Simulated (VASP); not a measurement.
# HfPRu (P-62m) in VASP: a series of runs

Runs on HfPRu. Level: PBEsol. Tasks: single point.

All numbers are computed with VASP 6.6.1; they aren't measurements. Logs are shortened: lines on timing, memory, paths and dates and some standing lists are left out, and cuts for length are marked.

## 1. The cell of the first run

It takes space group P-62m (No. 189, hexagonal). The conventional cell has a = 6.370 Å, b = 6.370 Å, c = 3.751 Å, α = 90.00°, β = 90.00°, γ = 120.00°. Within 3.5 Å of Hf (site symmetry m2m) lie 5 P at 2.65 to 2.68 Å and 6 Ru at 2.86 to 2.97 Å and 4 Hf at 3.32 Å. P (site symmetry -6) has 3 Ru at 2.45 Å and 6 Hf at 2.68 Å within 3.2 Å. Within 3.2 Å of P (site symmetry -62m) lie 6 Ru at 2.44 Å and 3 Hf at 2.65 Å. Ru (site symmetry m2m) has 4 P at 2.44 to 2.45 Å and 2 Ru at 2.71 Å and 6 Hf at 2.86 to 2.97 Å within 3.2 Å.

## 2. Single point, PBEsol

File INCAR:

```
SYSTEM = HfPRu
ALGO = Normal
EDIFF = 1E-7
ENCUT = 520
GGA = PS
ISIF = 2
ISMEAR = 0
LASPH = .TRUE.
LCHARG = .FALSE.
LREAL = .FALSE.
LWAVE = .FALSE.
NBANDS = 54
NELM = 60
PREC = Accurate
SIGMA = 0.1
```

File KPOINTS:

```
k-points
0
G
  6 6 10
  0 0 0
```

File POSCAR:

```
HfPRu
1.0
    6.3697219006      0.0000000000      0.0000000000
   -3.1848609503      5.5163409810      0.0000000000
    0.0000000000      0.0000000000      3.7514646535
Hf P Ru
3 3 3
Direct
    0.0000000000      0.5838601839      0.5000000000
    0.4161398161      0.4161398161      0.5000000000
    0.5838601839      0.0000000000      0.5000000000
    0.6666666667      0.3333333333      0.0000000000
    0.3333333333      0.6666666667      0.0000000000
    0.0000000000      0.0000000000      0.5000000000
    0.2455919639      0.0000000000      0.0000000000
    0.7544080361      0.7544080361      0.0000000000
    0.0000000000      0.2455919639      0.0000000000
```

Potentials or basis: VASP PAW PBE potentials, release 64 (Hf_pv, P, Ru_pv).

Launch:

```console
cat potpaw_PBE.64/Hf_pv/POTCAR potpaw_PBE.64/P/POTCAR potpaw_PBE.64/Ru_pv/POTCAR > POTCAR
mpirun -np 1 vasp_std > vasp.out
```

OUTCAR:

```text
SYSTEM = HfPRu
   EDIFF = 1E-7
   ENCUT = 520
   GGA = PS
   ISIF = 2
   ISMEAR = 0
   LASPH = .TRUE.
   LREAL = .FALSE.
   NELM = 60
   PREC = Accurate

 ion  position               nearest neighbor table
   1  0.000  0.584  0.500-   6 2.65   5 2.68   5 2.68   4 2.68   4 2.68   9 2.86   9 2.86   8 2.97
                             8 2.97   7 2.97   7 2.97   2 3.32   2 3.32   3 3.32   3 3.32
   2  0.416  0.416  0.500-   6 2.65   4 2.68   4 2.68   5 2.68   5 2.68   8 2.86   8 2.86   9 2.97
                             9 2.97   7 2.97   7 2.97   1 3.32   1 3.32   3 3.32   3 3.32
   3  0.584  0.000  0.500-   6 2.65   4 2.68   4 2.68   5 2.68   5 2.68   7 2.86   7 2.86   9 2.97
                             8 2.97   8 2.97   9 2.97   2 3.32   1 3.32   2 3.32   1 3.32
   4  0.667  0.333  0.000-   9 2.45   7 2.45   8 2.45   3 2.68   3 2.68   1 2.68   1 2.68   2 2.68
                             2 2.68
   5  0.333  0.667  0.000-   7 2.45   9 2.45   8 2.45   1 2.68   1 2.68   3 2.68   3 2.68   2 2.68
                             2 2.68
   6  0.000  0.000  0.500-   7 2.44   7 2.44   9 2.44   8 2.44   8 2.44   9 2.44   3 2.65   2 2.65
                             1 2.65
   7  0.246  0.000  0.000-   6 2.44   6 2.44   5 2.45   4 2.45   9 2.71   8 2.71   3 2.86   3 2.86
                             1 2.97   2 2.97   1 2.97   2 2.97
   8  0.754  0.754  0.000-   6 2.44   6 2.44   5 2.45   4 2.45   7 2.71   9 2.71   2 2.86   2 2.86
                             1 2.97   1 2.97   3 2.97   3 2.97
   9  0.000  0.246  0.000-   6 2.44   6 2.44   4 2.45   5 2.45   7 2.71   8 2.71   1 2.86   1 2.86
                             2 2.97   2 2.97   3 2.97   3 2.97

  LATTYP: Found a hexagonal cell.
 ALAT       =     6.3697219006
 C/A-ratio  =     0.5889526595

  Lattice vectors:

 A1 = (   6.3697219006,   0.0000000000,   0.0000000000)
 A2 = (  -3.1848609503,   5.5163409810,   0.0000000000)
 A3 = (   0.0000000000,   0.0000000000,   3.7514646535)

Analysis of symmetry for initial positions (statically):
=====================================================================
 Subroutine PRICEL returns:
 Original cell was already a primitive cell.

 Routine SETGRP: Setting up the symmetry group for a
 hexagonal supercell.

 Subroutine GETGRP returns: Found 12 space group operations
 (whereof 12 operations were pure point group operations)
 out of a pool of 24 trial point group operations.

The static configuration has the point symmetry D_3h.

Analysis of symmetry for dynamics (positions and initial velocities):
=====================================================================
 Subroutine PRICEL returns:
 Original cell was already a primitive cell.

 Routine SETGRP: Setting up the symmetry group for a
 hexagonal supercell.

 Subroutine GETGRP returns: Found 12 space group operations
 (whereof 12 operations were pure point group operations)
 out of a pool of 24 trial point group operations.

The dynamic configuration has the point symmetry D_3h.

 Subroutine INISYM returns: Found 12 space group operations
 (whereof 12 operations are pure point group operations),
 and found     1 'primitive' translations

----------------------------------------------------------------------------------------

                                     Primitive cell

  volume of cell :     131.8173

  direct lattice vectors                    reciprocal lattice vectors
     6.369721901  0.000000000  0.000000000     0.156992725  0.090639792  0.000000000
    -3.184860950  5.516340981  0.000000000     0.000000000  0.181279584  0.000000000
     0.000000000  0.000000000  3.751464653     0.000000000  0.000000000  0.266562554

  length of vectors
     6.369721901  6.369721901  3.751464653     0.181279584  0.181279584  0.266562554

  position of ions in fractional coordinates (direct lattice)
     0.000000000  0.583860184  0.500000000
     0.416139816  0.416139816  0.500000000
     0.583860184  0.000000000  0.500000000
     0.666666667  0.333333333  0.000000000
     0.333333333  0.666666667  0.000000000
     0.000000000  0.000000000  0.500000000
     0.245591964  0.000000000  0.000000000
     0.754408036  0.754408036  0.000000000
     0.000000000  0.245591964  0.000000000

  ion indices of the primitive-cell ions
   primitive index   ion index
                 1           1
                 2           2
                 3           3
                 4           4
                 5           5
                 6           6
                 7           7
                 8           8
                 9           9

----------------------------------------------------------------------------------------

 KPOINTS: k-points

Automatic generation of k-mesh.
 Grid dimensions read from file:
 generate k-points for:    6    6   10

 Generating k-lattice:

  Cartesian coordinates                     Fractional coordinates (reciprocal lattice)
[... 66 lines left out ...]
  volume/ion in A,a.u.               =      14.65        98.84
  Fermi-wavevector in a.u.,A,eV,Ry     =   1.425357  2.693535 27.642190  2.031644
  Thomas-Fermi vector in A             =   2.545750
   LORBIT       =      0    0 simple, 1 ext, 2 COOP (PROOUT), +10 PAW based schemes
   GGA     = PS    functional components
   LHFCALC =     F    Hartree Fock is set to
   AEXX    =    0.0000 exact exchange contribution
   IVDW    =     0    specifies the selected vdW correction
   LEPSILON=     F    determine dielectric tensor
   LRPA    =     F    only Hartree local field effects (RPA)
 non-spin polarized calculation
 Gauss-broadening in eV      SIGMA  =   0.10
  energy-cutoff  :      520.00
  volume of cell :      131.82
 maximum number of plane-waves:      3590
 NGX is ok and might be reduce to    48
   NGX = 23   NGY = 23   NGZ = 13

 number of electron      87.0000005 magnetization

 Free energy of the ion-electron system (eV)
  ---------------------------------------------------
  ext. energy  EPLUGINS =         0.00000000
  ---------------------------------------------------
  free energy    TOTEN  =       -89.67791730 eV

  energy without entropy =      -89.64364034  energy(sigma->0) =      -89.66077882

 E-fermi :  10.0707     XC(G=0): -12.9026

 val. band max:       10.0591196740   @ k =   0.0000   0.0000   0.1000
 cond. band min:      10.0753632697   @ k =   0.5000  -0.0000   0.0000
 fundamental gap:      0.0162435957
 Fermi energy:        10.0706717127

 k-point     1 :       0.0000    0.0000    0.0000
  band No.  band energies     occupation
      1     -33.0234      2.00000
      2     -32.7799      2.00000
      3     -32.7799      2.00000
      4     -32.6006      2.00000
      5     -32.6006      2.00000
      6     -32.5524      2.00000
[... 46 lines left out ...]
     53      13.2266      0.00000
     54      13.5727      0.00000

 k-point     2 :       0.1667    0.0000    0.0000
  band No.  band energies     occupation
      1     -33.0228      2.00000
      2     -32.7803      2.00000
      3     -32.7800      2.00000
      4     -32.6012      2.00000
      5     -32.6009      2.00000
      6     -32.5517      2.00000
[... 46 lines left out ...]
     53      13.2638      0.00000
     54      13.3780      0.00000

 k-point     3 :       0.3333   -0.0000    0.0000
  band No.  band energies     occupation
      1     -33.0217      2.00000
      2     -32.7812      2.00000
      3     -32.7802      2.00000
      4     -32.6023      2.00000
      5     -32.6014      2.00000
      6     -32.5501      2.00000
[... 46 lines left out ...]
     53      13.1383      0.00000
     54      13.3954      0.00000
[... 1084 lines left out ...]
 k-point    23 :       0.1667    0.0000    0.3000
  band No.  band energies     occupation
      1     -33.0207      2.00000
      2     -32.7810      2.00000
      3     -32.7801      2.00000
      4     -32.6002      2.00000
      5     -32.5994      2.00000
      6     -32.5503      2.00000
[... 46 lines left out ...]
     53      12.7234      0.00000
     54      14.4345      0.00000

 k-point    24 :       0.3333   -0.0000    0.3000
  band No.  band energies     occupation
      1     -33.0198      2.00000
      2     -32.7813      2.00000
      3     -32.7787      2.00000
      4     -32.6027      2.00000
      5     -32.6003      2.00000
      6     -32.5489      2.00000
[... 46 lines left out ...]
     53      13.4176      0.00000
     54      14.0320      0.00000

 [... further k-points ...]

------------------------ aborting loop because EDIFF is reached ----------------------------------------

  FORCE on cell =-STRESS in cart. coord.  units (eV):
  Direction    XX          YY          ZZ          XY          YZ          ZX
  --------------------------------------------------------------------------------------
  -------------------------------------------------------------------------------------
  Total       -0.3911830     -0.3911830     -0.4791280      0.0000000     -0.0000000     -0.0000000
  in kB       -4.7546448     -4.7546448     -5.8235757      0.0000000     -0.0000000     -0.0000000
  external PRESSURE =      -5.1109551 kB  Pullay stress =       0.0000000 kB

 VOLUME and BASIS-vectors are now :
 -----------------------------------------------------------------------------
  energy-cutoff  :      520.00
  volume of cell :      131.82
      direct lattice vectors                 reciprocal lattice vectors
     6.369721901  0.000000000  0.000000000     0.156992725  0.090639792  0.000000000
    -3.184860950  5.516340981  0.000000000     0.000000000  0.181279584  0.000000000
     0.000000000  0.000000000  3.751464653     0.000000000  0.000000000  0.266562554

 POSITION                                       TOTAL-FORCE (eV/Angst)
 -----------------------------------------------------------------------------------
     -1.85951      3.22077      1.87573         0.002426     -0.004203      0.000000
      1.32535      2.29557      1.87573         0.002426      0.004203     -0.000000
      3.71903      0.00000      1.87573        -0.004853      0.000000      0.000000
      3.18486      1.83878      0.00000        -0.000000      0.000000      0.000000
     -0.00000      3.67756      0.00000        -0.000000      0.000000      0.000000
      0.00000      0.00000      1.87573        -0.000000      0.000000      0.000000
      1.56435      0.00000      0.00000         0.034157      0.000000     -0.000000
      2.40268      4.16157      0.00000        -0.017078     -0.029581      0.000000
     -0.78218      1.35477      0.00000        -0.017078      0.029581      0.000000
 -----------------------------------------------------------------------------------
    total drift:                                0.000000      0.000000     -0.000000

  FREE ENERGIE OF THE ION-ELECTRON SYSTEM (eV)
  ---------------------------------------------------
  free  energy   TOTEN  =       -89.6779172952 eV

  energy  without entropy=      -89.6436403446  energy(sigma->0) =      -89.66077882
```

Run time: 8.2 min. Hardware: 1 thread of Intel Xeon 8259CL, shared host; peak memory 0.41 GiB.

What came out:

```
Free energy            : -89.6779 eV
Pressure               : -0.5 GPa
Largest force          : 0.034 eV/Å
Band gap on the k mesh : zero (an odd number of electrons rules out a gap without spin polarisation)
```

Forces in eV/Å, atoms in the order of the input:
```
Hf   0.002 -0.004  0.000
Hf   0.002  0.004  0.000
Hf  -0.005  0.000  0.000
P    0.000  0.000  0.000
P    0.000  0.000  0.000
P    0.000  0.000  0.000
Ru   0.034  0.000  0.000
Ru  -0.017 -0.030  0.000
Ru  -0.017  0.030  0.000
```

Stress tensor (GPa, compression positive):
```
-0.48  0.00  0.00
 0.00 -0.48  0.00
 0.00  0.00 -0.58
```

Caveat: the PAW data sets were made with another functional, which shifts forces and pressure a little; spin-orbit coupling is left out, which moves the levels of the heavy elements.

## 3. Single point, PBEsol (15.09 Å³/atom)

This run uses another cell than the first one, of 15.09 Å³/atom.

File INCAR:

```
PREC = Accurate
ENCUT = 520
EDIFF = 1E-6
ISMEAR = 0
SIGMA = 0.1
LREAL = F
LASPH = T
NELM = 100
ALGO = Normal
ISIF = 2
LWAVE = F
LCHARG = F
GGA = PS
NBANDS = 54
```

File KPOINTS:

```
Automatic mesh
0
Gamma
  6 6 10
```

File POSCAR:

```
HfPRu
1.0
    6.4310092585      0.0000000000      0.0000000000
   -3.2155046292      5.5694173899      0.0000000000
    0.0000000000      0.0000000000      3.7907117129
Hf P Ru
3 3 3
Direct
    0.0000000000      0.5841262828      0.5000000000
    0.4158737172      0.4158737172      0.5000000000
    0.5841262828      0.0000000000      0.5000000000
    0.6666666667      0.3333333333      0.0000000000
    0.3333333333      0.6666666667      0.0000000000
    0.0000000000      0.0000000000      0.5000000000
    0.2453546737      0.0000000000      0.0000000000
    0.7546453263      0.7546453263      0.0000000000
    0.0000000000      0.2453546737      0.0000000000
```

Potentials or basis: VASP PAW PBE potentials, release 64 (Hf_pv, P, Ru_pv).

Launch:

```console
cat potpaw_PBE.64/Hf_pv/POTCAR potpaw_PBE.64/P/POTCAR potpaw_PBE.64/Ru_pv/POTCAR > POTCAR
mpirun -np 1 vasp_std > vasp.out
```

Run time: 8.7 min. Hardware: 1 thread of Intel Xeon 8259CL, shared host; peak memory 0.41 GiB.

The run converged. Its results:

* Free energy: -89.5833 eV
* Pressure: -7.1 GPa
* Largest force: 0.030 eV/Å
* Band gap on the k mesh: zero (an odd number of electrons rules out a gap without spin polarisation)

Forces in eV/Å, atoms in the order of the input:
```
Hf   0.002 -0.004  0.000
Hf   0.002  0.004  0.000
Hf  -0.004  0.000  0.000
P    0.000  0.000  0.000
P    0.000  0.000  0.000
P    0.000  0.000  0.000
Ru   0.030  0.000  0.000
Ru  -0.015 -0.026  0.000
Ru  -0.015  0.026  0.000
```

Stress tensor (GPa, compression positive):
```
-7.07  0.00  0.00
 0.00 -7.07  0.00
 0.00  0.00 -7.19
```

Levels at points of the mesh, in eV from the Fermi level:
| k point | band 41 | band 42 | band 43 | band 44 | band 45 | band 46 | band 47 | band 48 |
| --- | --- | --- | --- | --- | --- | --- | --- | --- |
| (0.00, 0.00, 0.00) | -0.46 | -0.06 | -0.06 | 0.01 | 0.38 | 0.74 | 0.97 | 0.97 |
| (0.50, 0.00, 0.00) | -1.27 | -0.52 | -0.51 | -0.16 | 0.00 | 1.02 | 1.11 | 1.63 |
| (0.00, 0.00, 0.50) | -1.44 | -1.18 | -0.78 | -0.78 | 0.55 | 1.37 | 1.37 | 1.54 |
| (0.50, 0.00, 0.50) | -1.57 | -1.45 | -1.10 | -1.02 | 0.55 | 1.14 | 2.15 | 2.20 |

Caveat: the cell stands under tension; the PAW data sets were made with another functional, which shifts forces and pressure a little; spin-orbit coupling is left out, which moves the levels of the heavy elements.

## 4. Single point, PBEsol (12.89 Å³/atom)

This run uses another cell than the first one, of 12.89 Å³/atom.

File INCAR:

```
SYSTEM = HfPRu
ALGO = Normal ; EDIFF = 1E-6
ENCUT = 520 ; GGA = PS
ISIF = 2 ; ISMEAR = 0
LASPH = .TRUE. ; LCHARG = .FALSE.
LREAL = .FALSE. ; LWAVE = .FALSE.
NBANDS = 54 ; NELM = 80
PREC = Accurate ; SIGMA = 0.1
```

File KPOINTS:

```
k-points
0
G
  6 6 10
  0 0 0
```

File POSCAR:

```
HfPRu
1.0
    6.1148877809      0.0000000000      0.0000000000
   -3.0574438904      5.2956481596      0.0000000000
    0.0000000000      0.0000000000      3.5821807138
Hf P Ru
3 3 3
Direct
    0.0000000000      0.5833238245      0.5000000000
    0.4166761755      0.4166761755      0.5000000000
    0.5833238245      0.0000000000      0.5000000000
    0.6666666667      0.3333333333      0.0000000000
    0.3333333333      0.6666666667      0.0000000000
    0.0000000000      0.0000000000      0.5000000000
    0.2465285655      0.0000000000      0.0000000000
    0.7534714345      0.7534714345      0.0000000000
    0.0000000000      0.2465285655      0.0000000000
```

Launch:

```console
cat potpaw_PBE.64/Hf_pv/POTCAR potpaw_PBE.64/P/POTCAR potpaw_PBE.64/Ru_pv/POTCAR > POTCAR
mpirun -np 1 vasp_std > vasp.out
```

It took 4 min on 1 thread of Intel Xeon Platinum 8488C (Sapphire Rapids), shared host; peak memory 0.38 GiB.

The run converged. Its results:

```yaml
Free_energy: -87.9377 eV
Pressure: 40.1 GPa
Largest_force: 0.052 eV/Å
Band_gap_on_the_k_mesh: zero (an odd number of electrons rules out a gap without spin polarisation)
```

Forces on the atoms (eV/Å):
```
Hf   0.005 -0.009  0.000
Hf   0.005  0.009  0.000
Hf  -0.011  0.000  0.000
P    0.000  0.000  0.000
P    0.000  0.000  0.000
P    0.000  0.000  0.000
Ru   0.052  0.000  0.000
Ru  -0.026 -0.045  0.000
Ru  -0.026  0.045  0.000
```

Stress tensor (GPa, compression positive):
```
40.11  0.00  0.00
 0.00 40.11  0.00
 0.00  0.00 39.93
```

Levels at points of the mesh, in eV from the Fermi level:
```csv
k point,band 42,band 43,band 44,band 45,band 46,band 47
"(0.00, 0.00, 0.00)",-0.09,-0.09,0.09,0.54,1.03,1.03
"(0.50, 0.00, 0.00)",-0.74,-0.62,-0.16,0.07,1.21,1.28
"(0.00, 0.00, 0.50)",-1.47,-0.91,-0.91,0.74,1.47,1.47
"(0.50, 0.00, 0.50)",-1.80,-1.29,-1.20,0.60,1.40,2.53
```

Caveat: the cell stands under pressure; the PAW data sets were made with another functional, which shifts forces and pressure a little; spin-orbit coupling is left out, which moves the levels of the heavy elements.

## 5. Overview

| cell | gap on the mesh (eV) | pressure (GPa) | largest force (eV/Å) |
| --- | --- | --- | --- |
| a = 6.370, b = 6.370, c = 3.751 Å, angles 90.0, 90.0, 120.0°, 9 atoms, atomic positions A | none | -0.5 | 0.03 |
| a = 6.431, b = 6.431, c = 3.791 Å, angles 90.0, 90.0, 120.0°, 9 atoms, atomic positions B | none | -7.1 | 0.03 |
| a = 6.115, b = 6.115, c = 3.582 Å, angles 90.0, 90.0, 120.0°, 9 atoms, atomic positions C | none | 40.1 | 0.05 |

Alike in all rows: task single point; level PBEsol; potentials or basis VASP PAW PBE potentials, release 64 (Hf_pv, P, Ru_pv); no spin polarisation; k mesh 6 × 6 × 10; cutoff (eV) 520; smearing gaussian 0.1 eV.

Caveats: the PAW data sets were made with another functional, which shifts forces and pressure a little; spin-orbit coupling is left out, which moves the levels of the heavy elements; the cell stands under tension (at least some runs); the cell stands under pressure (at least some runs).

Total energies depend on the potentials used, so only differences within one code and one set of settings carry meaning.
